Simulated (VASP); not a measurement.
# SrCa3 (Pm-3m) in VASP: single point with PBEsol

Aim: the single point of SrCa3 with PBEsol.

All numbers are computed with VASP 6.6.1; they aren't measurements. Logs are shortened: lines on timing, memory, paths and dates and some standing lists are left out, and cuts for length are marked.

## Step 1: The cell of the first run

It takes space group Pm-3m (No. 221, cubic). Conventional cell: a = 5.865 Å, b = 5.865 Å, c = 5.865 Å, α = 90.00°, β = 90.00°, γ = 90.00°. Sr (site symmetry m-3m) has 12 Ca at 4.15 Å within 5.4 Å. Ca (site symmetry 4/mmm) has 4 Sr at 4.15 Å and 8 Ca at 4.15 Å within 5.4 Å.

## Step 2: Single point, PBEsol

INCAR reads:

```
ALGO     = Normal         # electronic algorithm
EDIFF    = 1E-6           # SCF threshold, eV
ENCUT    = 500            # plane-wave cutoff, eV
GGA      = PS             # functional
GGA_COMPAT= False        
ISIF     = 2              # what is computed and relaxed
ISMEAR   = 1              # smearing method
LASPH    = True           # aspherical terms in the spheres
LCHARG   = False          # write CHGCAR
LREAL    = False          # projectors in reciprocal space
LWAVE    = False          # write WAVECAR
NBANDS   = 28             # bands
NELM     = 120            # most SCF steps
PREC     = Accurate       # precision mode
SIGMA    = 0.1            # smearing width, eV
```

KPOINTS reads:

```
k-points
0
Gamma
  4 4 4
```

POSCAR reads:

```
SrCa3
1.0
    5.8653194117      0.0000000000      0.0000000000
    0.0000000000      5.8653194117      0.0000000000
    0.0000000000      0.0000000000      5.8653194117
Sr Ca
1 3
Direct
    0.0000000000      0.0000000000      0.0000000000
    0.0000000000      0.5000000000      0.5000000000
    0.5000000000      0.0000000000      0.5000000000
    0.5000000000      0.5000000000      0.0000000000
```

Potentials or basis: VASP PAW PBE potentials, release 64 (Sr_sv, Ca_sv).

On the command line:

```bash
cat potpaw_PBE.64/Sr_sv/POTCAR potpaw_PBE.64/Ca_sv/POTCAR > POTCAR
mpirun -np 1 vasp_std > vasp.out
```

OUTCAR:

```text
EDIFF = 1E-6
   ENCUT = 500
   GGA = PS
   ISIF = 2
   ISMEAR = 1
   LASPH = True
   LREAL = False
   NELM = 120
   PREC = Accurate

 ion  position               nearest neighbor table
   1  0.000  0.000  0.000-   2 4.15   3 4.15   4 4.15   2 4.15   3 4.15   2 4.15   4 4.15   2 4.15
                             3 4.15   4 4.15   3 4.15   4 4.15
   2  0.000  0.500  0.500-   1 4.15   1 4.15   1 4.15   1 4.15
   3  0.500  0.000  0.500-   1 4.15   1 4.15   1 4.15   1 4.15
   4  0.500  0.500  0.000-   1 4.15   1 4.15   1 4.15   1 4.15

  LATTYP: Found a simple cubic cell.
 ALAT       =     5.8653194117

  Lattice vectors:

 A1 = (   5.8653194117,   0.0000000000,   0.0000000000)
 A2 = (   0.0000000000,   5.8653194117,   0.0000000000)
 A3 = (   0.0000000000,   0.0000000000,   5.8653194117)

Analysis of symmetry for initial positions (statically):
=====================================================================
 Subroutine PRICEL returns:
 Original cell was already a primitive cell.

 Routine SETGRP: Setting up the symmetry group for a
 simple cubic supercell.

 Subroutine GETGRP returns: Found 48 space group operations
 (whereof 48 operations were pure point group operations)
 out of a pool of 48 trial point group operations.

The static configuration has the point symmetry O_h .

Analysis of symmetry for dynamics (positions and initial velocities):
=====================================================================
 Subroutine PRICEL returns:
 Original cell was already a primitive cell.

 Routine SETGRP: Setting up the symmetry group for a
 simple cubic supercell.

 Subroutine GETGRP returns: Found 48 space group operations
 (whereof 48 operations were pure point group operations)
 out of a pool of 48 trial point group operations.

The dynamic configuration has the point symmetry O_h .

 Subroutine INISYM returns: Found 48 space group operations
 (whereof 48 operations are pure point group operations),
 and found     1 'primitive' translations

----------------------------------------------------------------------------------------

                                     Primitive cell

  volume of cell :     201.7786

  direct lattice vectors                    reciprocal lattice vectors
     5.865319412  0.000000000  0.000000000     0.170493699  0.000000000  0.000000000
     0.000000000  5.865319412  0.000000000     0.000000000  0.170493699  0.000000000
     0.000000000  0.000000000  5.865319412     0.000000000  0.000000000  0.170493699

  length of vectors
     5.865319412  5.865319412  5.865319412     0.170493699  0.170493699  0.170493699

  position of ions in fractional coordinates (direct lattice)
     0.000000000  0.000000000  0.000000000
     0.000000000  0.500000000  0.500000000
     0.500000000  0.000000000  0.500000000
     0.500000000  0.500000000  0.000000000

  ion indices of the primitive-cell ions
   primitive index   ion index
                 1           1
                 2           2
                 3           3
                 4           4

----------------------------------------------------------------------------------------

 KPOINTS: k-points

Automatic generation of k-mesh.
 Grid dimensions read from file:
 generate k-points for:    4    4    4

 Generating k-lattice:

  Cartesian coordinates                     Fractional coordinates (reciprocal lattice)
     0.042623425  0.000000000  0.000000000     0.250000000  0.000000000  0.000000000
     0.000000000  0.042623425  0.000000000     0.000000000  0.250000000  0.000000000
     0.000000000  0.000000000  0.042623425     0.000000000  0.000000000  0.250000000

  Length of vectors
     0.042623425  0.042623425  0.042623425

  Shift w.r.t. Gamma in fractional coordinates (k-lattice)
     0.000000000  0.000000000  0.000000000

 Subroutine IBZKPT returns following result:
 ===========================================

 Found     10 irreducible k-points:

 Following reciprocal coordinates:
            Coordinates               Weight
  0.000000  0.000000  0.000000      1.000000
  0.250000  0.000000  0.000000      6.000000
  0.500000  0.000000  0.000000      3.000000
  0.250000  0.250000  0.000000     12.000000
  0.500000  0.250000  0.000000     12.000000
  0.500000  0.500000  0.000000      3.000000
  0.250000  0.250000  0.250000      8.000000
  0.500000  0.250000  0.250000     12.000000
  0.500000  0.500000  0.250000      6.000000
  0.500000  0.500000  0.500000      1.000000
   k-points           NKPTS =     10   k-points in BZ     NKDIM =     10   number of bands    NBANDS=     28
   number of dos      NEDOS =    301   number of ions     NIONS =      4
   total plane-waves  NPLWV = 110592
   dimension x,y,z NGX =    48 NGY =   48 NGZ =   48
   dimension x,y,z NGXF=    96 NGYF=   96 NGZF=   96
   ions per type =               1   3
   NGX,Y,Z   is equivalent  to a cutoff of  13.61, 13.61, 13.61 a.u.
   NGXF,Y,Z  is equivalent  to a cutoff of  27.21, 27.21, 27.21 a.u.
 SYSTEM =  unknown system
   PREC   = accura    normal or accurate (medium, high low for compatibility)
   ISTART =      0    job   : 0-new  1-cont  2-samecut
   ICHARG =      2    charge: 1-file 2-atom 10-const
   ISPIN  =      1    spin polarized calculation?
   LNONCOLLINEAR =      F non collinear calculations
   LSORBIT =      F    spin-orbit coupling
   LASPH  =      T    aspherical Exc in radial PAW
   ENCUT  =  500.0 eV  36.75 Ry    6.06 a.u.  10.69 10.69 10.69*2*pi/ulx,y,z
   NELM   =    120;   NELMIN=  2; NELMDL= -5     # of ELM steps
   EDIFF  = 0.1E-05   stopping-criterion for ELM
   LREAL  =      F    real-space projection
   EDIFFG = 0.1E-04   stopping-criterion for IOM
   NSW    =      0    number of steps for IOM
   IBRION =     -1    ionic relax: 0-MD 1-quasi-New 2-CG
   NFREE  =      0    steps in history (QN), initial steepest desc. (CG)
   ISIF   =      2    stress and relaxation
   ISYM   =      2    0-nonsym 1-usesym 2-fastsym
   POTIM  = 0.5000    time-step for ionic-motion
   TEBEG  =    0.0;   TEEND  =   0.0 temperature during run
   PSTRESS=    0.0 pullay stress
   NELECT =      40.0000    total number of electrons
   NUPDOWN=      -1.0000    fix difference up-down
   EMIN   =  10.00;   EMAX   =-10.00  energy-range for DOS
   EFERMI =   0.00;   METHOD = LEGACY
   ISMEAR =     1;   SIGMA  =   0.10  broadening in eV -4-tet -1-fermi 0-gaus
   EFERMI_NEDOS =   21; number of points for ismear=-14 and -15
   IALGO  =     38    algorithm
   IMIX   =      4    mixing-type and parameters
     AMIX     =   0.40;   BMIX     =  1.00
     AMIX_MAG =   1.60;   BMIX_MAG =  1.00
  volume/ion in A,a.u.               =      50.44       340.42
  Fermi-wavevector in a.u.,A,eV,Ry     =   0.954560  1.803857 12.397418  0.911184
  Thomas-Fermi vector in A             =   2.083318
   LORBIT       =      0    0 simple, 1 ext, 2 COOP (PROOUT), +10 PAW based schemes
   GGA     = PS    functional components
   LHFCALC =     F    Hartree Fock is set to
   AEXX    =    0.0000 exact exchange contribution
   IVDW    =     0    specifies the selected vdW correction
   LEPSILON=     F    determine dielectric tensor
   LRPA    =     F    only Hartree local field effects (RPA)
 non-spin polarized calculation
 Methfessel and Paxton  Order N= 1 SIGMA  =   0.10
  energy-cutoff  :      500.00
  volume of cell :      201.78
 maximum number of plane-waves:      5142
 NGX is ok and might be reduce to    48
   NGX = 21   NGY = 21   NGZ = 21

 number of electron      40.0000005 magnetization

 Free energy of the ion-electron system (eV)
  ---------------------------------------------------
  ext. energy  EPLUGINS =         0.00000000
  ---------------------------------------------------
  free energy    TOTEN  =        -8.03582448 eV

  energy without entropy =       -8.02716982  energy(sigma->0) =       -8.03293959

 E-fermi :   1.3343     XC(G=0):  -7.3780

 val. band max:        1.3230696331   @ k =   0.5000   0.2500   0.2500
 cond. band min:       1.4271916980   @ k =   0.2500   0.2500   0.0000
 fundamental gap:      0.1041220649
 Fermi energy:         1.3342814003

 k-point     1 :       0.0000    0.0000    0.0000
  band No.  band energies     occupation
      1     -40.8621      2.00000
      2     -40.8563      2.00000
      3     -40.8563      2.00000
      4     -35.0173      2.00000
      5     -21.9272      2.00000
      6     -21.9272      2.00000
[... 20 lines left out ...]
     27       3.5191      0.00000
     28       3.5191      0.00000

 k-point     2 :       0.2500    0.0000    0.0000
  band No.  band energies     occupation
      1     -40.8614      2.00000
      2     -40.8570      2.00000
      3     -40.8563      2.00000
      4     -35.0173      2.00000
      5     -21.9233      2.00000
      6     -21.9233      2.00000
[... 20 lines left out ...]
     27       3.2143     -0.00000
     28       3.6404      0.00000

 k-point     3 :       0.5000    0.0000    0.0000
  band No.  band energies     occupation
      1     -40.8602      2.00000
      2     -40.8582      2.00000
      3     -40.8563      2.00000
      4     -35.0173      2.00000
      5     -21.9180      2.00000
      6     -21.9180      2.00000
[... 20 lines left out ...]
     27       3.3537      0.00000
     28       3.4288      0.00000

 k-point     4 :       0.2500    0.2500    0.0000
  band No.  band energies     occupation
      1     -40.8607      2.00000
      2     -40.8573      2.00000
      3     -40.8567      2.00000
      4     -35.0173      2.00000
      5     -21.9248      2.00000
      6     -21.9192      2.00000
[... 144 lines left out ...]
     27       3.2656     -0.00000
     28       3.3631      0.00000

 k-point     9 :       0.5000    0.5000    0.2500
  band No.  band energies     occupation
      1     -40.8582      2.00000
      2     -40.8582      2.00000
      3     -40.8582      2.00000
      4     -35.0173      2.00000
      5     -21.9316      2.00000
      6     -21.9245      2.00000
[... 20 lines left out ...]
     27       3.1847     -0.00000
     28       3.2584     -0.00000

 k-point    10 :       0.5000    0.5000    0.5000
  band No.  band energies     occupation
      1     -40.8582      2.00000
      2     -40.8582      2.00000
      3     -40.8582      2.00000
      4     -35.0172      2.00000
      5     -21.9393      2.00000
      6     -21.9246      2.00000
[... 20 lines left out ...]
     27       3.3687      0.00000
     28       3.4608      0.00000

------------------------ aborting loop because EDIFF is reached ----------------------------------------

  FORCE on cell =-STRESS in cart. coord.  units (eV):
  Direction    XX          YY          ZZ          XY          YZ          ZX
  --------------------------------------------------------------------------------------
  -------------------------------------------------------------------------------------
  Total       -2.2994041     -2.2994041     -2.2994041      0.0000000     -0.0000000      0.0000000
  in kB      -18.2579021    -18.2579021    -18.2579021      0.0000000     -0.0000000      0.0000000
  external PRESSURE =     -18.2579021 kB  Pullay stress =       0.0000000 kB

 VOLUME and BASIS-vectors are now :
 -----------------------------------------------------------------------------
  energy-cutoff  :      500.00
  volume of cell :      201.78
      direct lattice vectors                 reciprocal lattice vectors
     5.865319412  0.000000000  0.000000000     0.170493699  0.000000000  0.000000000
     0.000000000  5.865319412  0.000000000     0.000000000  0.170493699  0.000000000
     0.000000000  0.000000000  5.865319412     0.000000000  0.000000000  0.170493699

 POSITION                                       TOTAL-FORCE (eV/Angst)
 -----------------------------------------------------------------------------------
      0.00000      0.00000      0.00000         0.000000      0.000000      0.000000
      0.00000      2.93266      2.93266         0.000000      0.000000      0.000000
      2.93266      0.00000      2.93266         0.000000      0.000000      0.000000
      2.93266      2.93266      0.00000         0.000000      0.000000      0.000000
 -----------------------------------------------------------------------------------
    total drift:                                0.000000      0.000000     -0.000000

  FREE ENERGIE OF THE ION-ELECTRON SYSTEM (eV)
  ---------------------------------------------------
  free  energy   TOTEN  =        -8.0358244777 eV

  energy  without entropy=       -8.0271698167  energy(sigma->0) =       -8.03293959
```

It used 63 s of CPU time on 1 thread of Intel Xeon 8481C, with other jobs on the host.

Results:

```
Free energy            : -8.0358 eV
Pressure               : -1.8 GPa
Band gap on the k mesh : zero (bands 20 and 21 overlap by 0.61 eV)
```

Levels at points of the mesh, in eV from the Fermi level:
| k point | band 18 | band 19 | band 20 | band 21 | band 22 | band 23 |
| --- | --- | --- | --- | --- | --- | --- |
| (0.00, 0.00, 0.00) | -0.45 | -0.45 | -0.21 | 0.60 | 0.60 | 0.60 |
| (0.50, 0.00, 0.00) | -2.47 | 0.17 | 0.36 | 0.57 | 0.57 | 0.77 |
| (0.50, 0.50, 0.00) | -1.38 | -1.38 | -1.35 | 0.86 | 0.86 | 0.89 |
| (0.50, 0.50, 0.50) | -1.03 | -1.03 | -0.71 | -0.24 | -0.06 | -0.06 |

Caveat: the PAW data sets were made with another functional, which shifts forces and pressure a little.

The gap in the log of VASP goes by the Fermi energy; the results here count the filled bands.